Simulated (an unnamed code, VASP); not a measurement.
# InSe2 in two plane-wave programs, part 2 of 3

Aim: how closely do two programs agree when they are given the same cell, functional and k mesh?

VASP 6.6.1 and the unnamed code.

So far: The structure; the unnamed code: single point, PBEsol.

## Step 3: VASP: single point, PBEsol

Level of this step: PBEsol; plane waves and PAW (Se, In) (VASP).

The same cell, functional, mesh and smearing now go to VASP, with its own data sets and cutoff.

Lines of VASP's logs that name or quote its potential files are left out.

INCAR reads:

```
SYSTEM = InSe2
PREC = Normal
ENCUT = 350
EDIFF = 1E-06
NELM = 120
ISMEAR = 0
SIGMA = 0.05
LREAL = .FALSE.
ALGO = Normal
GGA = PS
NBANDS = 21
LORBIT = 11
LWAVE = .FALSE.
LCHARG = .FALSE.
KPAR = 4
IDIPOL = 3
LDIPOL = .TRUE.
DIPOL = 0.5 0.5 0.513
LVHAR = .TRUE.
LVACPOTAV = .TRUE.
```

POSCAR reads:

```
InSe2
1.0
    3.8948930000      0.0000000000      0.0000000000
    0.0000000000      3.8948930000      0.0000000000
    0.0000000000      0.0000000000     14.8006241759
Se In
4 2
Direct
    0.5000000000      0.5000000000      0.7297411276
    0.0000000000      0.0000000000      0.7297411276
    0.5000000000      0.0000000000      0.4915591926
    0.0000000000      0.5000000000      0.3175294789
    0.0000000000      0.5000000000      0.5388297977
    0.5000000000      0.0000000000      0.2702588724
```

KPOINTS reads:

```
Automatic mesh
0
Gamma
7 7 1
0 0 0
```

PAW data sets: Se and In (PBE family, release 64).

The run is started by

```sh
mpirun -np 4 vasp_std
```

Numbers of over 12 decimals in the logs are rounded to 6 here.

The log of the run:

```text
[banner, memory and clock lines left out]
running    4 mpi-ranks, on    1 nodes
 distrk:  each k-point on    1 cores,    4 groups
 distr:  one band on    1 cores,    1 groups

 POSCAR found type information on POSCAR SeIn
 POSCAR found :  2 types and       6 ions
|                                                                             |
|               ----> ADVICE to this user running VASP <----                  |
|                                                                             |
|     You enforced a specific xc type in the INCAR file but a different       |
|     [... a line on the potential file left out ...]
|     I HOPE YOU KNOW WHAT YOU ARE DOING!                                     |
|                                                                             |

 LDA part: xc-table for (Slater+PW92), standard interpolation
 POSCAR, INCAR and KPOINTS ok, starting setup
 FFT: planning ... GRIDC
 FFT: planning ... GRID_SOFT
 FFT: planning ... GRID
 WAVECAR not read
 entering main loop
       N       E                     dE             d eps       ncg     rms          rms(c)
DAV:   1     0.155908842011E+03    0.15591E+03   -0.87356E+03   420   0.821E+02
DAV:   2    -0.523890945086E+01   -0.16115E+03   -0.15632E+03   607   0.164E+02
DAV:   3    -0.222612672410E+02   -0.17022E+02   -0.16765E+02   521   0.603E+01
DAV:   4    -0.226745882873E+02   -0.41332E+00   -0.40958E+00   542   0.107E+01
DAV:   5    -0.226852331732E+02   -0.10645E-01   -0.10626E-01   561   0.153E+00    0.701E+00
DAV:   6    -0.223325750922E+02    0.35266E+00   -0.29810E+00   563   0.457E+00    0.423E+00
DAV:   7    -0.225980062707E+02   -0.26543E+00   -0.95445E+00   563   0.836E+00    0.323E+00
DAV:   8    -0.220985456375E+02    0.49946E+00   -0.13463E+00   527   0.457E+00    0.128E+00
DAV:   9    -0.220923508570E+02    0.61948E-02   -0.10041E+00   552   0.257E+00    0.750E-01
DAV:  10    -0.220762727643E+02    0.16078E-01   -0.73229E-01   500   0.190E+00    0.661E-01
DAV:  11    -0.220547416525E+02    0.21531E-01   -0.18926E-02   505   0.730E-01    0.301E-01
DAV:  12    -0.220550980571E+02   -0.35640E-03   -0.43696E-03   493   0.320E-01    0.235E-01
DAV:  13    -0.220572589421E+02   -0.21609E-02   -0.77034E-02   542   0.351E-01    0.363E-01
DAV:  14    -0.220547352458E+02    0.25237E-02   -0.59436E-04   510   0.136E-01    0.197E-01
DAV:  15    -0.220546408320E+02    0.94414E-04   -0.19778E-02   524   0.184E-01    0.124E-01
DAV:  16    -0.220556766344E+02   -0.10358E-02   -0.51661E-04   487   0.111E-01    0.214E-01
DAV:  17    -0.220552856670E+02    0.39097E-03   -0.91452E-05   450   0.535E-02    0.172E-01
DAV:  18    -0.220547007985E+02    0.58487E-03   -0.11706E-04   509   0.592E-02    0.808E-02
DAV:  19    -0.220545414263E+02    0.15937E-03   -0.12618E-04   595   0.562E-02    0.147E-02
DAV:  20    -0.220545655174E+02   -0.24091E-04   -0.34013E-05   505   0.262E-02    0.350E-02
DAV:  21    -0.220545518016E+02    0.13716E-04   -0.35422E-06   350   0.942E-03    0.248E-02
DAV:  22    -0.220545374040E+02    0.14398E-04   -0.88647E-06   430   0.124E-02    0.338E-03
DAV:  23    -0.220545373522E+02    0.51819E-07   -0.13570E-06   316   0.543E-03
|                                                                             |
|           W    W    AA    RRRRR   N    N  II  N    N   GGGG   !!!           |
|           W    W   A  A   R    R  NN   N  II  NN   N  G    G  !!!           |
|           W    W  A    A  R    R  N N  N  II  N N  N  G       !!!           |
|           W WW W  AAAAAA  RRRRR   N  N N  II  N  N N  G  GGG   !            |
|           WW  WW  A    A  R   R   N   NN  II  N   NN  G    G                |
|           W    W  A    A  R    R  N    N  II  N    N   GGGG   !!!           |
|                                                                             |
|     Did not find any points to average over, which means that no vacuum     |
|     field-free region was found. Please increase the size of  your cell     |
|     in the dimension of the dipole correction to obtain accurate            |
|     workfunction values.                                                    |
|                                                                             |

   1 F= -.22054537E+02 E0= -.22049417E+02  d E =-.102410E-01
|                                                                             |
|           W    W    AA    RRRRR   N    N  II  N    N   GGGG   !!!           |
|           W    W   A  A   R    R  NN   N  II  NN   N  G    G  !!!           |
|           W    W  A    A  R    R  N N  N  II  N N  N  G       !!!           |
|           W WW W  AAAAAA  RRRRR   N  N N  II  N  N N  G  GGG   !            |
|           WW  WW  A    A  R   R   N   NN  II  N   NN  G    G                |
|           W    W  A    A  R    R  N    N  II  N    N   GGGG   !!!           |
|                                                                             |
|     Did not find any points to average over, which means that no vacuum     |
|     field-free region was found. Please increase the size of  your cell     |
|     in the dimension of the dipole correction to obtain accurate            |
|     workfunction values.                                                    |
|                                                                             |
```

Parts of OUTCAR (step 3):

```text
ion  position               nearest neighbor table
   1  0.500  0.500  0.730-   2 2.75   2 2.75   2 2.75   2 2.75
   2  0.000  0.000  0.730-   1 2.75   1 2.75   1 2.75   1 2.75
   3  0.500  0.000  0.492-   5 2.84   5 2.84   5 2.84   5 2.84   6 3.28
   4  0.000  0.500  0.318-   6 2.84   6 2.84   6 2.84   6 2.84   5 3.28
   5  0.000  0.500  0.539-   3 2.84   3 2.84   3 2.84   3 2.84   4 3.28
   6  0.500  0.000  0.270-   4 2.84   4 2.84   4 2.84   4 2.84   3 3.28

  LATTYP: Found a simple tetragonal cell.
 ALAT       =     3.8948930000
 C/A-ratio  =     3.8000079016

 Subroutine GETGRP returns: Found  8 space group operations
 (whereof  4 operations were pure point group operations)

The static configuration has the point symmetry C_2v.
 The point group associated with its full space group is C_4v.

 Found     10 irreducible k-points:

   k-points           NKPTS =     10   k-points in BZ     NKDIM =     10   number of bands    NBANDS=     21

   dimension x,y,z NGX =    18 NGY =   18 NGZ =   70
   dimension x,y,z NGXF=    36 NGYF=   36 NGZF=  140

   ENCUT  =  350.0 eV  25.72 Ry    5.07 a.u.   5.94  5.94 22.58*2*pi/ulx,y,z

   NELECT =      30.0000    total number of electrons

 k-points in reciprocal lattice and weights: Automatic mesh
   0.00000000  0.00000000  0.00000000       0.020
   0.14285714  0.00000000  0.00000000       0.082
   0.28571429  0.00000000  0.00000000       0.082
   0.42857143  0.00000000  0.00000000       0.082
   0.14285714  0.14285714  0.00000000       0.082
   0.28571429  0.14285714  0.00000000       0.163
   0.42857143  0.14285714  0.00000000       0.163
   0.28571429  0.28571429  0.00000000       0.082
   0.42857143  0.28571429  0.00000000       0.163
   0.42857143  0.42857143  0.00000000       0.082

 dipolmoment           0.000000      0.000000      0.158453 electrons x Angstroem

 average (electrostatic) potential at core
       1 -57.5076       2 -57.5076       3 -56.9861       4 -57.1785       5 -41.3774
       6 -41.3975

 E-fermi :   1.1244

 k-point     1 :       0.0000    0.0000    0.0000
  band No.  band energies     occupation
    ...
     10      -1.4752      2.00000
     11      -1.4752      2.00000
     12      -0.9091      2.00000
     13      -0.7263      2.00000
     14      -0.7263      2.00000
     15       1.5422      0.00000
     16       1.6455      0.00000
     17       2.5877      0.00000
     18       4.0463      0.00000
     19       4.0463      0.00000
    ...

 k-point     2 :       0.1429    0.0000    0.0000
  band No.  band energies     occupation
    ...
     10      -1.9322      2.00000
     11      -1.3004      2.00000
     12      -0.8570      2.00000
     13      -0.5761      2.00000
     14       0.6571      2.00000
     15       1.3674      0.00000
     16       1.6878      0.00000
     17       2.7306      0.00000
     18       3.2133      0.00000
     19       3.3406      0.00000
    ...

 k-point     3 :       0.2857    0.0000    0.0000
  band No.  band energies     occupation
    ...
     10      -1.6966      2.00000
     11      -0.8291      2.00000
     12      -0.5095      2.00000
     13      -0.2160      2.00000
     14       0.5111      2.00000
     15       1.3393      0.00000
     16       1.6276      0.00000
     17       1.8039      0.00000
     18       2.1401      0.00000
     19       3.4072      0.00000
    ...

  Total       -3.4772543     -3.4772543     -2.4075400      0.0000000      0.0000000      0.0000000
  in kB      -24.8128098    -24.8128098    -17.1795984      0.0000000      0.0000000      0.0000000
  external PRESSURE =     -22.2684060 kB  Pullay stress =       0.0000000 kB

  energy-cutoff  :      350.00
  volume of cell :      224.53
      direct lattice vectors                 reciprocal lattice vectors
     3.894893000  0.000000000  0.000000000     0.256746463  0.000000000  0.000000000
     0.000000000  3.894893000  0.000000000     0.000000000  0.256746463  0.000000000
     0.000000000  0.000000000 14.800624176     0.000000000  0.000000000  0.067564718

 POSITION                                       TOTAL-FORCE (eV/Angst)
 -----------------------------------------------------------------------------------
      1.94745      1.94745     10.80062         0.000000      0.000000     -0.155654
      0.00000      0.00000     10.80062         0.000000      0.000000     -0.155654
      1.94745      0.00000      7.27538         0.000000      0.000000     -0.186259
      0.00000      1.94745      4.69963         0.000000      0.000000     -0.518550
      0.00000      1.94745      7.97502         0.000000      0.000000      0.180992
      1.94745      0.00000      4.00000         0.000000      0.000000      0.835126
 -----------------------------------------------------------------------------------
    total drift:                                0.000000      0.000000      0.003431

  FREE ENERGIE OF THE ION-ELECTRON SYSTEM (eV)
  ---------------------------------------------------
  free  energy   TOTEN  =       -22.0545373522 eV

  energy  without entropy=      -22.0442963482  energy(sigma->0) =      -22.04941685

 total charge
# of ion       s       p       d       tot
------------------------------------------
    1        1.523   2.089   0.041   3.653
    2        1.523   2.089   0.041   3.653
    3        1.482   2.271   0.023   3.776
    4        1.486   2.264   0.023   3.774
    5        1.241   0.837   0.167   2.246
    6        1.327   0.817   0.141   2.286
--------------------------------------------------
tot          8.582  10.368   0.436  19.387

[... 3 further parts left out ...]
```

The data set In keeps the semicore shell frozen, which is cheaper and a little less accurate.

## Step 4: Differences

Known differences besides the PAW data sets themselves: the data sets hold 90 valence electrons in the unnamed code (default PAW (the set named soft_2) files) and 30 in VASP; the cutoff is 420 eV in the unnamed code and 350 eV in VASP (PREC = Normal); the unnamed code makes its cores anew for this functional, VASP keeps those of its PBE data sets; VASP leaves aspherical gradient terms in its spheres out (LASPH is not set), the unnamed code keeps them. Total energies have different zeros and are not compared.

Compared:

```
                                   quantity  unnamed  VASP  difference
 work function, lower of the two faces (eV)    3.60  3.53       +0.07
work function, higher of the two faces (eV)    5.47  5.41       +0.06
```

Forces (eV/Å; atoms numbered as in POSCAR):

| atom | unnamed code x, y, z | VASP x, y, z |
| --- | --- | --- |
| Se1 | 0.000, 0.000, -0.145 | 0.000, 0.000, -0.156 |
| Se2 | 0.000, 0.000, -0.145 | 0.000, 0.000, -0.156 |
| Se3 | 0.000, 0.000, -0.154 | 0.000, 0.000, -0.186 |
| Se4 | 0.000, 0.000, -0.545 | 0.000, 0.000, -0.519 |
| In5 | 0.000, 0.000, 0.143 | 0.000, 0.000, 0.181 |
| In6 | 0.000, 0.000, 0.850 | 0.000, 0.000, 0.835 |

The forces differ by 14 meV/Å r.m.s., which is 5.8 % of the r.m.s. force of 0.25 eV/Å (both taken over all components).

## Step 5: Further runs

The difference is large enough to ask for its cause, so further runs change the set-up of one program at a time, as the table lists.

```csv
run,r.m.s. force difference (% of the r.m.s. force)
as above,5.8
"cores kept as stored, as VASP does, whose cores stay as stored",5.8
The unnamed code's larger PAW set (cutoff 620 eV),5.8
norm-conserving potentials (cutoff 1170 eV),5.2
```

Wall times of the further runs, in the table's order: the unnamed code 3.4 s, the unnamed code 8 s and the unnamed code 16 s, on 4 threads of Arm Neoverse V2, shared host.

## Step 6: VASP: single point, PBE

A single point gives forces, pressure and levels at one fixed geometry, so differences don't come from the geometry; what else differs is listed under the comparison. The cell compared in this pair holds 330.72 Å³, against 224.53 Å³ for the pair before.

Changes to INCAR since step 3:

```diff
@@ -9,3 +9,3 @@
 ALGO = Normal
-GGA = PS
+GGA = PE
 NBANDS = 21
@@ -17,3 +17,3 @@
 LDIPOL = .TRUE.
-DIPOL = 0.5 0.5 0.513
+DIPOL = 0.5 0.5 0.509
 LVHAR = .TRUE.
```

POSCAR reads:

```
InSe2
1.0
    3.8948930000      0.0000000000      0.0000000000
    0.0000000000      3.8948930000      0.0000000000
    0.0000000000      0.0000000000     21.8006241621
Se In
4 2
Direct
    0.5000000000      0.5000000000      0.6559731530
    0.0000000000      0.0000000000      0.6559731530
    0.5000000000      0.0000000000      0.4942694660
    0.0000000000      0.5000000000      0.3761192530
    0.0000000000      0.5000000000      0.5263618710
    0.5000000000      0.0000000000      0.3440268470
```

KPOINTS is that of step 3.

The run is started by

```sh
mpirun -np 4 vasp_std
```

The log of the run:

```text
[banner, memory and clock lines left out]
running    4 mpi-ranks, on    1 nodes
[...]
LDA part: xc-table for (Slater+PW92), standard interpolation
 POSCAR, INCAR and KPOINTS ok, starting setup
[...]
entering main loop
       N       E                     dE             d eps       ncg     rms          rms(c)
DAV:   1     0.176848672375E+03    0.17685E+03   -0.80599E+03   428   0.770E+02
DAV:   2     0.255224884999E+01   -0.17430E+03   -0.16932E+03   636   0.162E+02
DAV:   3    -0.199143258136E+02   -0.22467E+02   -0.22150E+02   508   0.659E+01
DAV:   4    -0.205934526337E+02   -0.67913E+00   -0.67115E+00   540   0.132E+01
[...]
DAV:  22    -0.199097506979E+02   -0.35568E-04   -0.42898E-06   478   0.635E-03    0.735E-03
DAV:  23    -0.199097687496E+02   -0.18052E-04   -0.13102E-05   443   0.112E-02    0.130E-02
DAV:  24    -0.199097680190E+02    0.73058E-06   -0.26947E-06   384   0.601E-03
 [... a notice as in an earlier step ...]

   1 F= -.19909768E+02 E0= -.19904313E+02  d E =-.109099E-01
```

From OUTCAR (step 6):

```text
  Total       -0.4923347     -0.4923347     -0.6978487      0.0000000      0.0000000      0.0000000
  in kB       -2.3851245     -2.3851245     -3.3807409      0.0000000      0.0000000      0.0000000
  external PRESSURE =      -2.7169967 kB  Pullay stress =       0.0000000 kB

 POSITION                                       TOTAL-FORCE (eV/Angst)
 -----------------------------------------------------------------------------------
      1.94745      1.94745     14.30062         0.000000      0.000000     -0.034691
      0.00000      0.00000     14.30062         0.000000      0.000000     -0.034691
      1.94745      0.00000     10.77538         0.000000      0.000000     -0.204071
      0.00000      1.94745      8.19963         0.000000      0.000000     -0.556592
      0.00000      1.94745     11.47502         0.000000      0.000000      0.208932
      1.94745      0.00000      7.50000         0.000000      0.000000      0.621113
 -----------------------------------------------------------------------------------
    total drift:                               -0.000000      0.000000      0.000496

  FREE ENERGIE OF THE ION-ELECTRON SYSTEM (eV)
  ---------------------------------------------------
  free  energy   TOTEN  =       -19.9097680190 eV

  energy  without entropy=      -19.8988581537  energy(sigma->0) =      -19.90431309

[... 1 part as in an earlier step ...]

[... 2 further parts left out ...]
[key lines of the parts left out:]
E-fermi :  -0.5940
```

## Step 7: unnamed code: single point, PBE

The same cell, functional, mesh and smearing now go to the unnamed code, which takes its cutoff from its data sets.

input.yaml reads:

```yaml
crystal:
  lattice:
    - [3.894893, 0.0, 0.0]
    - [0.0, 3.894893, 0.0]
    - [0.0, 0.0, 21.8006241621]
  atoms:
    - { symbol: Se, position: [0.5, 0.5, 0.655973153] }
    - { symbol: Se, position: [0.0, 0.0, 0.655973153] }
    - { symbol: Se, position: [0.5, 0.0, 0.494269466] }
    - { symbol: Se, position: [0.0, 0.5, 0.376119253] }
    - { symbol: In, position: [0.0, 0.5, 0.526361871] }
    - { symbol: In, position: [0.5, 0.0, 0.344026847] }
hamiltonian:
  xc: pbe
  pseudopotentials: { kind: paw }
kpoints:
  mp_grid: { grid: [7, 7, 1] }
scf:
  occupations: { method: gaussian, width: 0.05 }
  n_extra_bands: 5
efield:
  axis: 3
  dipole_correction: true
  ramp_width: 0.04
output:
  forces: true
  eigenvalues: true
```

The run is started by

```sh
dft run input.yaml --threads 4 --pin off --max-ram 9216MiB --backend cpu --events-out ev --progress --plain --runs-dir out
```

The log of the run:

```text
[...]
Crystal: 6 atoms, lattice volume = 330.720 Å³
Basis set: ecut = 420 eV, 6529 PW (Γ), exchange–correlation on 54×54×300 points (8 copies of the dense FFT grid, shifted against one another)
Bands: 50, of which v1, the nominal top of the filled ones, is band 45 counted from 1 (44 counted from 0)
Symmetry: 8 space group operations
[...]
k-point 0: bands = [... 41 lower, -0.3635, -0.2215, -0.2215, 2.0604, 2.1307, 3.0367, 4.5556, 4.5556, ... 1 higher]
  k-point 1: bands = [... 41 lower, -0.3471, -0.0693, 1.1817, 1.8568, 2.1980, 3.2092, 3.7241, 3.8569, ... 1 higher]
  k-point 2: bands = [... 41 lower, -0.0055, 0.2937, 1.0157, 1.8434, 2.1398, 2.3308, 2.6708, 3.9309, ... 1 higher]
  k-point 9: bands = [... 41 lower, -1.0263, -0.2548, 0.2362, 0.2756, 0.3343, 4.3769, 4.7874, 5.4451, ... 1 higher]
[key lines of the parts left out:]
SCF converged after 15 iterations
Free energy (F): -33072.732173 eV
Fermi energy:    1.632931 eV
Dipole field:    D = -0.086632 V/Å  (p = -0.158335 e·Å, saw-weighted, corrected)
Work function:   Φ+ = 5.4113 eV   Φ− = 3.5226 eV
```

Run time: 4.7 s. Hardware: 4 threads of Arm Neoverse V2, shared host; peak memory 0.69 GiB; 18 s of CPU time.

## Step 8: Comparison

Both answers:

| quantity | unnamed code | VASP | difference |
| --- | --- | --- | --- |
| work function, lower of the two faces (eV) | 3.52 | 3.51 | +0.02 |
| work function, higher of the two faces (eV) | 5.41 | 5.41 | 0.00 |

Forces (eV/Å; atoms numbered as in POSCAR):

| atom | unnamed code x, y, z | VASP x, y, z |
| --- | --- | --- |
| Se1 | 0.000, 0.000, -0.023 | 0.000, 0.000, -0.035 |
| Se2 | 0.000, 0.000, -0.023 | 0.000, 0.000, -0.035 |
| Se3 | 0.000, 0.000, -0.184 | 0.000, 0.000, -0.204 |
| Se4 | 0.000, 0.000, -0.576 | 0.000, 0.000, -0.557 |
| In5 | 0.000, 0.000, 0.183 | 0.000, 0.000, 0.209 |
| In6 | 0.000, 0.000, 0.624 | 0.000, 0.000, 0.621 |

The forces differ by 9.8 meV/Å r.m.s., which is 4.7 % of the r.m.s. force of 0.21 eV/Å (both taken over all components).

(Continued in part 3 of 3.)

[Lines on the potential files, build, host, timing and source positions are cut from VASP's logs without a mark.]

[Logs are printed without paths, hosts, clocks, repeated set-up lines and the standing remarks that a program may print on its own settings, such as how far it seeks lower states.]

[Hosts, paths, dates, database ids (printed as entryN), source tags and the programs' standing remarks are cut or masked in the printed files.]
